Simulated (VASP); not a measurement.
# A few sheets of SrPb2N2 in VASP

How does a few sheets of SrPb2N2 behave as a surface?

Calculated with VASP 6.6.1; LDA; plane waves and PAW (Pb, N, Sr_sv).

This is a report of a sequence of runs, with most program output left out.

**1. The starting structure**

The cell holds 10 atoms: 4 Pb, 4 N and 2 Sr. Its edges and angles: a = 3.582 Å, b = 3.582 Å, c = 30.292 Å, α = 90.0°, β = 90.0°, γ = 120.0°. It derives from SrPb2N2. A few sheets cut from a layered arrangement of the crystal. Vacuum lies along c.

**2. Relaxing the slab**

All atoms relax at the fixed cell.

Input file INCAR:

```
SYSTEM = SrPb2N2
PREC = Normal
ENCUT = 400
EDIFF = 1E-05
NELM = 120
ISMEAR = 0
SIGMA = 0.05
LREAL = .FALSE.
ALGO = Fast
GGA = CA
NBANDS = 38
LORBIT = 11
LWAVE = .FALSE.
LCHARG = .FALSE.
KPAR = 4
IBRION = 2
NSW = 40
ISIF = 2
EDIFFG = -0.03
POTIM = 0.4
MAXMIX = 40
IDIPOL = 3
LDIPOL = .TRUE.
DIPOL = 0.5 0.5 0.5
```

Input file POSCAR:

```
SrPb2N2
1.0
    3.5824279520      0.0000000000      0.0000000000
   -1.7912139760      3.1024736130      0.0000000000
    0.0000000000      0.0000000000     30.2923229587
Pb N Sr
4 4 2
Direct
    0.3333333330      0.6666666670      0.7524125170
    0.6666666670      0.3333333330      0.5607018820
    0.3333333330      0.6666666670      0.4392981180
    0.6666666670      0.3333333330      0.2475874830
    0.6666666670      0.3333333330      0.7105158060
    0.3333333330      0.6666666670      0.6025985930
    0.6666666670      0.3333333330      0.3974014070
    0.3333333330      0.6666666670      0.2894841940
    0.0000000000      0.0000000000      0.6565572000
    0.0000000000      0.0000000000      0.3434428000
```

Input file KPOINTS:

```
Automatic mesh
0
Gamma
9 9 1
0 0 0
```

The projector-augmented-wave data sets are Pb, N and Sr_sv (LDA family, release 64).

The run is started by

```console
mpirun -np 4 vasp_std
```

Wall time 4.3 min (4 MPI ranks of Intel Xeon 6975P-C (Granite Rapids), shared host); peak memory 1 GiB.

The gap is read on the k-mesh alone, so it is an upper bound where the band edges lie off the mesh. The data set Pb keeps the semicore shell frozen, which is cheaper and a little less accurate. The run keeps the 12 symmetry operations of its start, so it cannot find a distortion of lower symmetry.

The steps of the relaxation (22 of 37):

```
step  energy less that of the first step (eV)  largest force (eV/Å)
   1                                   0.0000                0.2873
   3                                  -0.0238                0.2851
   4                                  -0.0322                0.1573
   6                                  -0.0368                0.1366
   8                                  -0.0386                0.0639
  10                                  -0.0390                0.0699
  11                                  -0.0391                0.0497
  13                                  -0.0419                0.1032
  15                                  -0.0413                0.1029
  16                                  -0.0415                0.1279
  18                                  -0.0429                0.1123
  20                                  -0.0482                0.0710
  22                                  -0.0592                0.1912
  23                                  -0.0601                0.1757
  25                                  -0.0674                0.1839
  27                                  -0.0725                0.1763
  28                                  -0.0772                0.1084
  30                                  -0.0763                0.1337
  32                                  -0.0775                0.1028
  34                                  -0.0815                0.1219
  35                                  -0.0832                0.0618
  37                                  -0.0842                0.0046
```

The atoms that moved most (Å):

```
atom     dx     dy      dz  length
 Pb4  0.000  0.000   0.362   0.362
 Pb1  0.000  0.000  -0.362   0.362
  N8  0.000  0.000   0.350   0.350
  N5  0.000  0.000  -0.350   0.350
 Sr9  0.000  0.000  -0.292   0.292
Sr10  0.000  0.000   0.292   0.292
  N7  0.000  0.000   0.235   0.235
  N6  0.000  0.000  -0.235   0.235
```

The relaxed structure:

```
Pb N Sr
1.0
     3.58243    0.00000    0.00000
    -1.79121    3.10247    0.00000
     0.00000    0.00000   30.29232
Pb N Sr
4 4 2
Direct
  0.33333 0.66667 0.74047
  0.66667 0.33333 0.55345
  0.33333 0.66667 0.44655
  0.66667 0.33333 0.25953
  0.66667 0.33333 0.69896
  0.33333 0.66667 0.59484
  0.66667 0.33333 0.40516
  0.33333 0.66667 0.30104
  0.00000 0.00000 0.64690
  0.00000 0.00000 0.35310
```

This step gave:

| Property | Result |
| --- | --- |
| electronic cycles | 378 |
| electrons | 56 |
| free energy (TOTEN) | -59.3988 eV |
| Fermi energy | 0.6917 eV |
| labelled metallic, from the levels on this mesh | no |
| dipole moment | 0, 0, 0 e·Å |
| gap on the k-mesh | 0.7828 eV |
| least direct gap on the k-mesh | 0.7828 eV |

The run ended after 37 ionic steps, 0.084 eV below its first step, once the forces on the free atoms met EDIFFG = -0.03.

Only the dipole across the slab is computed (IDIPOL = 3); zeros along the plane are no results.

**3. Potential and states of the slab**

A static run writes the electrostatic potential without exchange and correlation (LVHAR), which is flat in the vacuum and gives the level to count from. The dipole correction cancels the field that unlike faces would set up across the vacuum.

Input file INCAR:

```
SYSTEM = SrPb2N2
PREC = Normal
ENCUT = 400
EDIFF = 1E-06
NELM = 120
ISMEAR = 0
SIGMA = 0.05
LREAL = .FALSE.
ALGO = Fast
GGA = CA
NBANDS = 52
LORBIT = 11
LWAVE = .TRUE.
LCHARG = .TRUE.
IDIPOL = 3
LDIPOL = .TRUE.
DIPOL = 0.5 0.5 0.5
LVHAR = .TRUE.
LVACPOTAV = .TRUE.
LELF = .TRUE.
NEDOS = 1500
```

Input file POSCAR:

```
SrPb2N2
1.0
    3.5824279520      0.0000000000      0.0000000000
   -1.7912139760      3.1024736130      0.0000000000
    0.0000000000      0.0000000000     30.2923229587
Pb N Sr
4 4 2
Direct
    0.3333333330      0.6666666670      0.7404724685
    0.6666666670      0.3333333330      0.5534455013
    0.3333333330      0.6666666670      0.4465544987
    0.6666666670      0.3333333330      0.2595275315
    0.6666666670      0.3333333330      0.6989646626
    0.3333333330      0.6666666670      0.5948428478
    0.6666666670      0.3333333330      0.4051571522
    0.3333333330      0.6666666670      0.3010353374
    0.0000000000      0.0000000000      0.6469047834
    0.0000000000      0.0000000000      0.3530952166
```

KPOINTS is that of step 2.

Input file KPOINTS_OPT:

```
Line mode
14
Line-mode
Reciprocal
  0.00000000   0.00000000   0.00000000 GAMMA
  0.50000000   0.00000000   0.00000000 M

  0.50000000   0.00000000   0.00000000 M
  0.33333333   0.33333333   0.00000000 K

  0.33333333   0.33333333   0.00000000 K
  0.00000000   0.00000000   0.00000000 GAMMA
```

The run is started by

```console
mpirun -np 4 vasp_std
```

Wall time 51 s (4 MPI ranks); peak memory 0.77 GiB; 3.3 min of CPU time.

This step gave:

```yaml
electronic_cycles: 26
fermi_energy: 0.6996 eV
least_gap_on_mesh_and_path: 0.7564 eV
least_direct_gap_on_mesh_and_path: 0.7828 eV
vacuum_levels: 5.024, 5.024 eV
ionisation_potentials_of_the_upper_and_lower_face: 4.524, 4.524 eV
electron_affinities_of_the_upper_and_lower_face: 3.767, 3.767 eV
```

Electronic bands along the path, in eV, zero at the valence-band top; v1 is the highest filled band, c1 the lowest empty one:

```
          point     v4     v3     v2     v1    c1    c2    c3    c4
              Γ  -0.84  -0.84  -0.62  -0.03  0.76  1.31  1.50  3.31
0.54 of the way  -1.29  -0.98  -0.74  -0.24  1.93  2.32  2.55  3.03
              M  -1.62  -1.61  -0.76  -0.73  1.17  1.54  1.60  2.16
0.46 of the way  -1.41  -1.33  -0.91  -0.90  1.48  1.93  1.96  2.57
              K  -1.24  -1.24  -1.14  -1.14  1.61  2.37  2.42  3.19
0.46 of the way  -1.08  -0.85  -0.85  -0.45  2.40  2.73  2.80  2.96
              Γ  -0.84  -0.84  -0.62  -0.03  0.76  1.31  1.50  3.31
```

Of the projections kept (Pb, N, Sr), the largest for each band there; the rest of the weight can lie on other orbitals:

```
point       v4       v3       v2       v1       c1       c2       c3       c4
    Γ   N 0.82   N 0.82   N 0.62   N 0.72  Pb 0.68  Pb 0.60  Pb 0.56  Pb 0.77
    M   N 0.66  Pb 0.57  Pb 0.54   N 0.51  Pb 0.48  Pb 0.51  Pb 0.50  Pb 0.54
    K  Pb 0.55  Pb 0.55  Pb 0.57  Pb 0.57  Pb 0.57  Pb 0.60  Pb 0.57  Pb 0.59
    Γ   N 0.82   N 0.82   N 0.62   N 0.72  Pb 0.68  Pb 0.60  Pb 0.56  Pb 0.77
```

The density of states has structure finer than the step of the table below, so its rows give means over 0.5 eV, whole bins alone (the curve runs from -12.0 to 8.64 eV). Peaks (eV: height): total -7.23: 14.0, -2.19: 13.0, -2.00: 12.8, 6.07: 14.2; Pb s -7.61: 6.82, -7.42: 9.38; Pb p -3.43: 3.25, 4.36: 3.02, 5.22: 3.32, 6.07: 4.57; Pb d 2.27: 0.509, 3.22: 0.547, 4.36: 0.641, 8.45: 0.555; N s -11.88: 4.37, -7.23: 1.63.

Means over bins of 0.095 eV. Table of density of states by energy, zero at the valence-band top; means over each step; 7 of 8 lines; values in states/eV/cell:

```
energy (eV)   total     Pb s     Pb p     Pb d      N s     N p     Sr p
      -11.5   0.122  0.00370  0.00816  0.00197   0.0665  4.9e-4   0.0145
      -11.0       0        0        0        0        0       0        0
      -10.5       0        0        0        0        0       0        0
      -10.0       0        0        0        0        0       0        0
       -9.5       0        0        0        0        0       0        0
       -9.0       0        0        0        0        0       0        0
       -8.5       0        0        0        0        0       0        0
       -8.0   0.606    0.308   0.0334  0.00239   0.0937  0.0178  0.00350
       -7.5    9.79     6.63    0.194   0.0539    0.574   0.633   0.0796
       -7.0    4.79     2.94   0.0741   0.0293    0.567   0.268   0.0349
       -6.5   0.792    0.452  0.00562  0.00556    0.133  0.0415  0.00452
       -6.0       0        0        0        0        0       0        0
       -5.5       0        0        0        0        0       0        0
       -5.0       0        0        0        0        0       0        0
       -4.5       0        0        0        0        0       0        0
       -4.0  0.0957        0   0.0315  0.00234        0  0.0251   2.1e-5
       -3.5    3.15   0.0724     1.01   0.0416   0.0226   0.800   0.0191
       -3.0    7.52   0.0970     2.21    0.116   0.0608    2.14    0.132
       -2.5    5.81   0.0556     1.38    0.140   0.0324    1.95   0.0994
       -2.0    9.72    0.101     1.76    0.304   0.0410    3.85    0.141
       -1.5    7.68    0.252     1.19    0.197  0.00994    3.08   0.0884
       -1.0    9.47    0.705     1.71    0.136   0.0102    3.37    0.151
       -0.5    3.66    0.283    0.590   0.0494  0.00644    1.41   0.0591
        0.0   0.840   0.0670   0.0684  0.00923  0.00594   0.373   0.0107
        0.5  0.0233  0.00170  0.00764   2.8e-5  0.00279  9.6e-4   6.5e-5
        1.0   0.246   0.0142   0.0501   0.0143   0.0131  0.0492  0.00291
        1.5    3.34    0.157    0.727    0.213    0.134   0.643   0.0441
        2.0    4.80    0.224     1.16    0.306    0.153   0.887   0.0504
        2.5    5.33    0.278     1.32    0.321    0.125   0.958   0.0441
        3.0    3.23   0.0894    0.665    0.196   0.0610   0.551   0.0219
        3.5    6.32    0.172     1.47    0.325    0.143   0.889   0.0448
        4.0    6.90    0.169     1.69    0.339    0.130   0.915   0.0489
        4.5    7.19    0.134     1.57    0.300    0.102   0.759   0.0394
        5.0    7.42    0.128     1.85    0.263   0.0902   0.676   0.0571
        5.5    7.15   0.0716     2.13    0.215   0.0764   0.449   0.0435
        6.0    9.29   0.0629     2.84    0.262   0.0603   0.721   0.0676
        6.5    6.15   0.0227     1.87    0.181   0.0251   0.506   0.0409
        7.0    5.68   0.0335     1.31    0.213   0.0265   0.361   0.0482
        7.5    5.22   0.0169    0.594    0.199   0.0167   0.256   0.0444
        8.0    3.05   0.0284    0.178    0.217   0.0225   0.242   0.0307
```

The planar average of the electrostatic potential oscillates, so the rows of the table below give means over windows of 1 Å about each position, cut where the curve ends. Its maxima inside the range that stand out by 2 % of the span (Å: eV): 9.7: -1.02, 11.6: -1.01, 15.1: 2.95, 18.7: -1.01, 20.6: -1.02. Its minima: 7.9: -9.50, 10.7: -5.71, 13.5: -9.47, 16.8: -9.47, 19.6: -5.71, 22.4: -9.50.

Zero at the Fermi level. Table of planar average of the electrostatic potential by height; means over each step:

```
height (Å)  planar average of the electrostatic potential (eV)
         0                                                4.32
         1                                                4.32
         2                                                4.32
         3                                                4.32
         4                                                4.32
         5                                                4.28
         6                                                3.77
         7                                               -2.33
         8                                               -8.57
         9                                               -4.78
        10                                               -2.67
        11                                               -4.31
        12                                               -2.94
        13                                               -7.38
        14                                               -6.33
        15                                                2.18
        16                                               -3.40
        17                                               -8.33
        18                                               -4.32
        19                                               -3.03
        20                                               -3.90
        21                                               -3.40
        22                                               -7.77
        23                                               -5.45
        24                                                3.09
        25                                                4.23
        26                                                4.32
        27                                                4.32
        28                                                4.32
        29                                                4.32
        30                                                4.32
```

Density of states in the PAW spheres, an atom over height of the layer and energy from the Fermi level.

Values in states/eV, 22 rows by 10 columns, each cell a mean:
```
0.00 0.00 0.00 0.00 0.01 0.01 0.00 0.00 0.00 0.00
0.00 0.01 0.00 0.02 0.01 0.01 0.02 0.00 0.01 0.00
0.04 0.08 0.04 0.32 0.17 0.17 0.32 0.04 0.08 0.04
0.27 0.47 0.08 0.41 0.31 0.31 0.41 0.08 0.47 0.27
0.76 1.00 0.21 0.70 0.51 0.51 0.70 0.21 1.00 0.76
0.43 0.67 0.19 0.83 0.50 0.50 0.83 0.19 0.67 0.43
0.42 0.87 0.19 0.93 0.44 0.44 0.93 0.19 0.87 0.42
0.57 0.93 0.20 0.87 0.54 0.54 0.87 0.20 0.93 0.57
0.38 0.48 0.13 0.51 0.44 0.44 0.51 0.13 0.48 0.38
0.69 0.64 0.16 0.48 0.51 0.51 0.48 0.16 0.64 0.69
0.36 0.30 0.09 0.37 0.51 0.51 0.37 0.09 0.30 0.36
0.07 0.06 0.02 0.11 0.17 0.17 0.11 0.02 0.06 0.07
0.00 0.00 0.00 0.00 0.00 0.00 0.00 0.00 0.00 0.00
0.00 0.00 0.00 0.00 0.00 0.00 0.00 0.00 0.00 0.00
0.00 0.00 0.00 0.00 0.00 0.00 0.00 0.00 0.00 0.00
0.00 0.00 0.00 0.00 0.00 0.00 0.00 0.00 0.00 0.00
0.00 0.00 0.00 0.00 0.00 0.00 0.00 0.00 0.00 0.00
0.00 0.00 0.00 0.00 0.00 0.00 0.00 0.00 0.00 0.00
0.00 0.00 0.00 0.04 0.10 0.10 0.04 0.00 0.00 0.00
0.09 0.03 0.01 0.18 0.57 0.57 0.18 0.01 0.03 0.09
2.64 0.63 0.08 0.16 1.04 1.04 0.16 0.08 0.63 2.64
0.76 0.11 0.04 0.31 1.55 1.55 0.31 0.04 0.11 0.76
```
Columns: height of the layer (Å) from 7.9 to 22.4 (not evenly spaced); rows upwards: energy from the Fermi level (eV) from -7.9 to 0.5.

Valence density in the ca plane at fractional y = 0.333, with atoms of Pb and N within 0.2 Å of it. It is the smooth field of the valence electrons, not physical close to the nuclei.

Values in e/Å³, 5 rows by 16 columns, each cell a mean:
```
0.0 0.0 0.0 0.0 0.1 0.2 0.2 0.1 0.1 0.2 1.0 0.4 0.1 0.1 0.2 0.2
0.0 0.0 0.0 0.0 0.1 0.2 0.1 0.1 0.0 0.4 2.9 0.8 0.1 0.1 0.2 0.1
0.0 0.0 0.0 0.0 0.1 0.2 0.2 0.1 0.1 0.2 1.1 0.4 0.1 0.1 0.2 0.2
0.0 0.0 0.0 0.0 0.0 0.1 0.2 0.2 0.2 0.2 0.1 0.2 0.2 0.1 0.1 0.2
0.0 0.0 0.0 0.0 0.0 0.1 0.2 0.2 0.3 0.2 0.1 0.2 0.2 0.1 0.1 0.2
```
Columns run along c (16.0 Å, from fractional 0.06 to 0.59 of the cell), rows up along a (3.6 Å). Atoms in or near the plane, at fractional coordinates: Pb at (0.55, 0.67), Pb at (0.26, 0.67), N at (0.41, 0.67).

ELF in the ca plane at fractional y = 0.333, with atoms of Pb and N within 0.2 Å of it. It is the smooth field of the valence electrons, not physical close to the nuclei.

Ten even steps from '0' (0.00) to '9' (0.97), each cell a mean:
```
00000001112578998754320000257764333213799865
00000000237899999985310002688786211016999987
00000000004899999997310014785377310027999998
00000000034899999986310014786576310026999998
00000000038899999875310001378875221114899986
00000000000146887543421111125543455312577643
00000000000322232235531244101235788621122234
00000000000000111235531255200136898631011124
00000001100124554334421132112334677421245433
```
Columns run along c (16.0 Å, from fractional 0.06 to 0.59 of the cell), rows up along a (3.6 Å). Atoms in or near the plane, at fractional coordinates: Pb at (0.55, 0.67), Pb at (0.26, 0.67), N at (0.41, 0.67).

Electrostatic potential energy in the ca plane at fractional y = 0.333, with atoms of Pb and N within 0.2 Å of it. With pseudopotentials it is smooth inside the atoms' cores, unlike the true potential.

Values in eV, 5 rows by 16 columns, each cell a mean:
```
  5   5   5   5   5   5  -5 -24 -10   2   1  -2  -3   1   3  -6
  5   5   5   5   5   4 -12 -31 -20   2   3 -18 -19   4   4 -14
  5   5   5   5   5   5  -5 -25 -11   2   1  -3  -4   2   3  -7
  5   5   5   5   5   5   3  -2   2   1  -5   1  -3 -10   2   3
  5   5   5   5   5   5   3  -1   2   0  -5   1  -3 -10   2   3
```
Columns run along c (16.0 Å, from fractional 0.02 to 0.54 of the cell; values clipped at the 3rd and 97th percentile), rows up along a (3.6 Å). Atoms in or near the plane, at fractional coordinates: Pb at (0.26, 0.67), N at (0.41, 0.67).

The map of layer states is cut here 0.5 eV above the Fermi level, so it leaves out the states above that.

The vacuum level lies 4.52 eV above the highest filled level at the upper face; both faces agree, as the slab has next to no dipole.

The program found no field-free point at its default tolerance, and its printed vacuum level lies off the flat part of the planar average, by -0.02 eV at the upper face; the levels here are read from the flat part.

**4. Tunnelling image, filled states within 1 eV**

A partial density over this window, at constant height above the top atom, is the Tersoff-Hamann picture of a tunnelling image.

Input file INCAR:

```
SYSTEM = SrPb2N2
PREC = Normal
ENCUT = 400
EDIFF = 1E-05
NELM = 120
ISMEAR = 0
SIGMA = 0.05
LREAL = .FALSE.
ALGO = Fast
GGA = CA
NBANDS = 52
LWAVE = .FALSE.
LCHARG = .FALSE.
ISTART = 1
LPARD = .TRUE.
NBMOD = -2
EINT = -0.5 0.52
LSEPB = .FALSE.
LSEPK = .FALSE.
```

POSCAR is that of step 3.

KPOINTS is that of step 3.

The run starts from files that an earlier step left in the folder.

The run is started by

```console
mpirun -np 4 vasp_std
```

Wall time 1.4 s (4 MPI ranks); 3.5 s of CPU time.

Local density of states in the window along a and b. Constant height, 2.5 Å above the top atom.

Values in units of 1e-3 e/Å³, 12 rows by 16 columns, each cell a mean:
```
0.9 1.0 1.1 1.2 1.4 1.5 1.6 1.7 1.6 1.6 1.4 1.3 1.1 1.0 0.9 0.9
1.0 1.1 1.3 1.5 1.7 1.9 2.0 2.0 1.9 1.7 1.5 1.3 1.1 1.0 1.0 0.9
1.1 1.3 1.6 1.8 2.1 2.2 2.3 2.2 2.0 1.8 1.5 1.3 1.1 1.0 1.0 1.0
1.3 1.6 1.8 2.1 2.3 2.4 2.4 2.2 2.0 1.7 1.4 1.2 1.0 1.0 1.0 1.1
1.4 1.7 2.0 2.2 2.4 2.4 2.3 2.1 1.8 1.5 1.2 1.0 0.9 0.9 1.0 1.2
1.5 1.8 2.0 2.2 2.2 2.1 2.0 1.7 1.4 1.2 1.0 0.8 0.8 0.9 1.0 1.2
1.5 1.7 1.8 1.9 1.9 1.8 1.6 1.4 1.1 0.9 0.7 0.6 0.7 0.8 1.0 1.2
1.4 1.5 1.6 1.6 1.5 1.4 1.2 1.1 0.9 0.7 0.5 0.4 0.6 0.8 1.0 1.2
1.2 1.3 1.3 1.3 1.2 1.1 1.0 0.9 0.7 0.6 0.5 0.6 0.7 0.9 1.0 1.1
1.1 1.1 1.1 1.0 1.0 0.9 0.9 0.8 0.8 0.7 0.7 0.8 0.9 0.9 1.0 1.0
1.0 1.0 1.0 1.0 1.0 1.0 1.0 1.0 1.0 1.0 1.0 1.0 1.0 1.0 1.0 1.0
0.9 0.9 1.0 1.0 1.1 1.2 1.2 1.3 1.3 1.3 1.2 1.2 1.1 1.0 1.0 0.9
```
Columns: along a (fractional) from 0 to 0.972; rows upwards: along b (fractional) from 0 to 0.972.

Partial charge density in the ca plane at fractional y = 0.333, with atoms of Pb and N within 0.2 Å of it. It is the smooth field of the valence electrons, not physical close to the nuclei.

Values in Å⁻³, 5 rows by 16 columns, each cell a mean:
```
0.00 0.00 0.00 0.00 0.00 0.01 0.03 0.02 0.01 0.01 0.01 0.08 0.08 0.01 0.01 0.03
0.00 0.00 0.00 0.00 0.00 0.01 0.04 0.01 0.00 0.00 0.02 0.28 0.30 0.01 0.01 0.04
0.00 0.00 0.00 0.00 0.00 0.01 0.03 0.02 0.01 0.01 0.01 0.08 0.09 0.01 0.01 0.03
0.00 0.00 0.00 0.00 0.00 0.00 0.01 0.01 0.01 0.01 0.01 0.01 0.01 0.02 0.01 0.01
0.00 0.00 0.00 0.00 0.00 0.00 0.01 0.01 0.02 0.02 0.01 0.01 0.01 0.02 0.01 0.01
```
Columns run along c (16.0 Å, from fractional 0.02 to 0.54 of the cell), rows up along a (3.6 Å). Atoms in or near the plane, at fractional coordinates: Pb at (0.26, 0.67), N at (0.41, 0.67).

Shared out to the nearest atoms, the partial charge density has 67 % on N; its largest share on one atom is 18 % (N8), and it takes 6 of the 10 atoms to pass 80 %.

Between its 5th and 95th percentile the partial density varies by a factor of 3.2, which sets the contrast of the image.

[end of part 1 of 2]

[Lines on the potential files, build, host, timing and source positions are cut from VASP's logs without a mark.]

[Logs are printed without paths, hosts, clocks, repeated set-up lines and the standing remarks that a program may print on its own settings, such as how far it seeks lower states.]

[Hosts, paths, dates, database ids (printed as entryN), source tags and the programs' standing remarks are cut or masked in the printed files.]

[In band tables of VASP the shares of atoms and orbitals are scaled to a sum of 1 inside the atoms' spheres.]

[Runs that stopped without an error message from VASP are left out.]
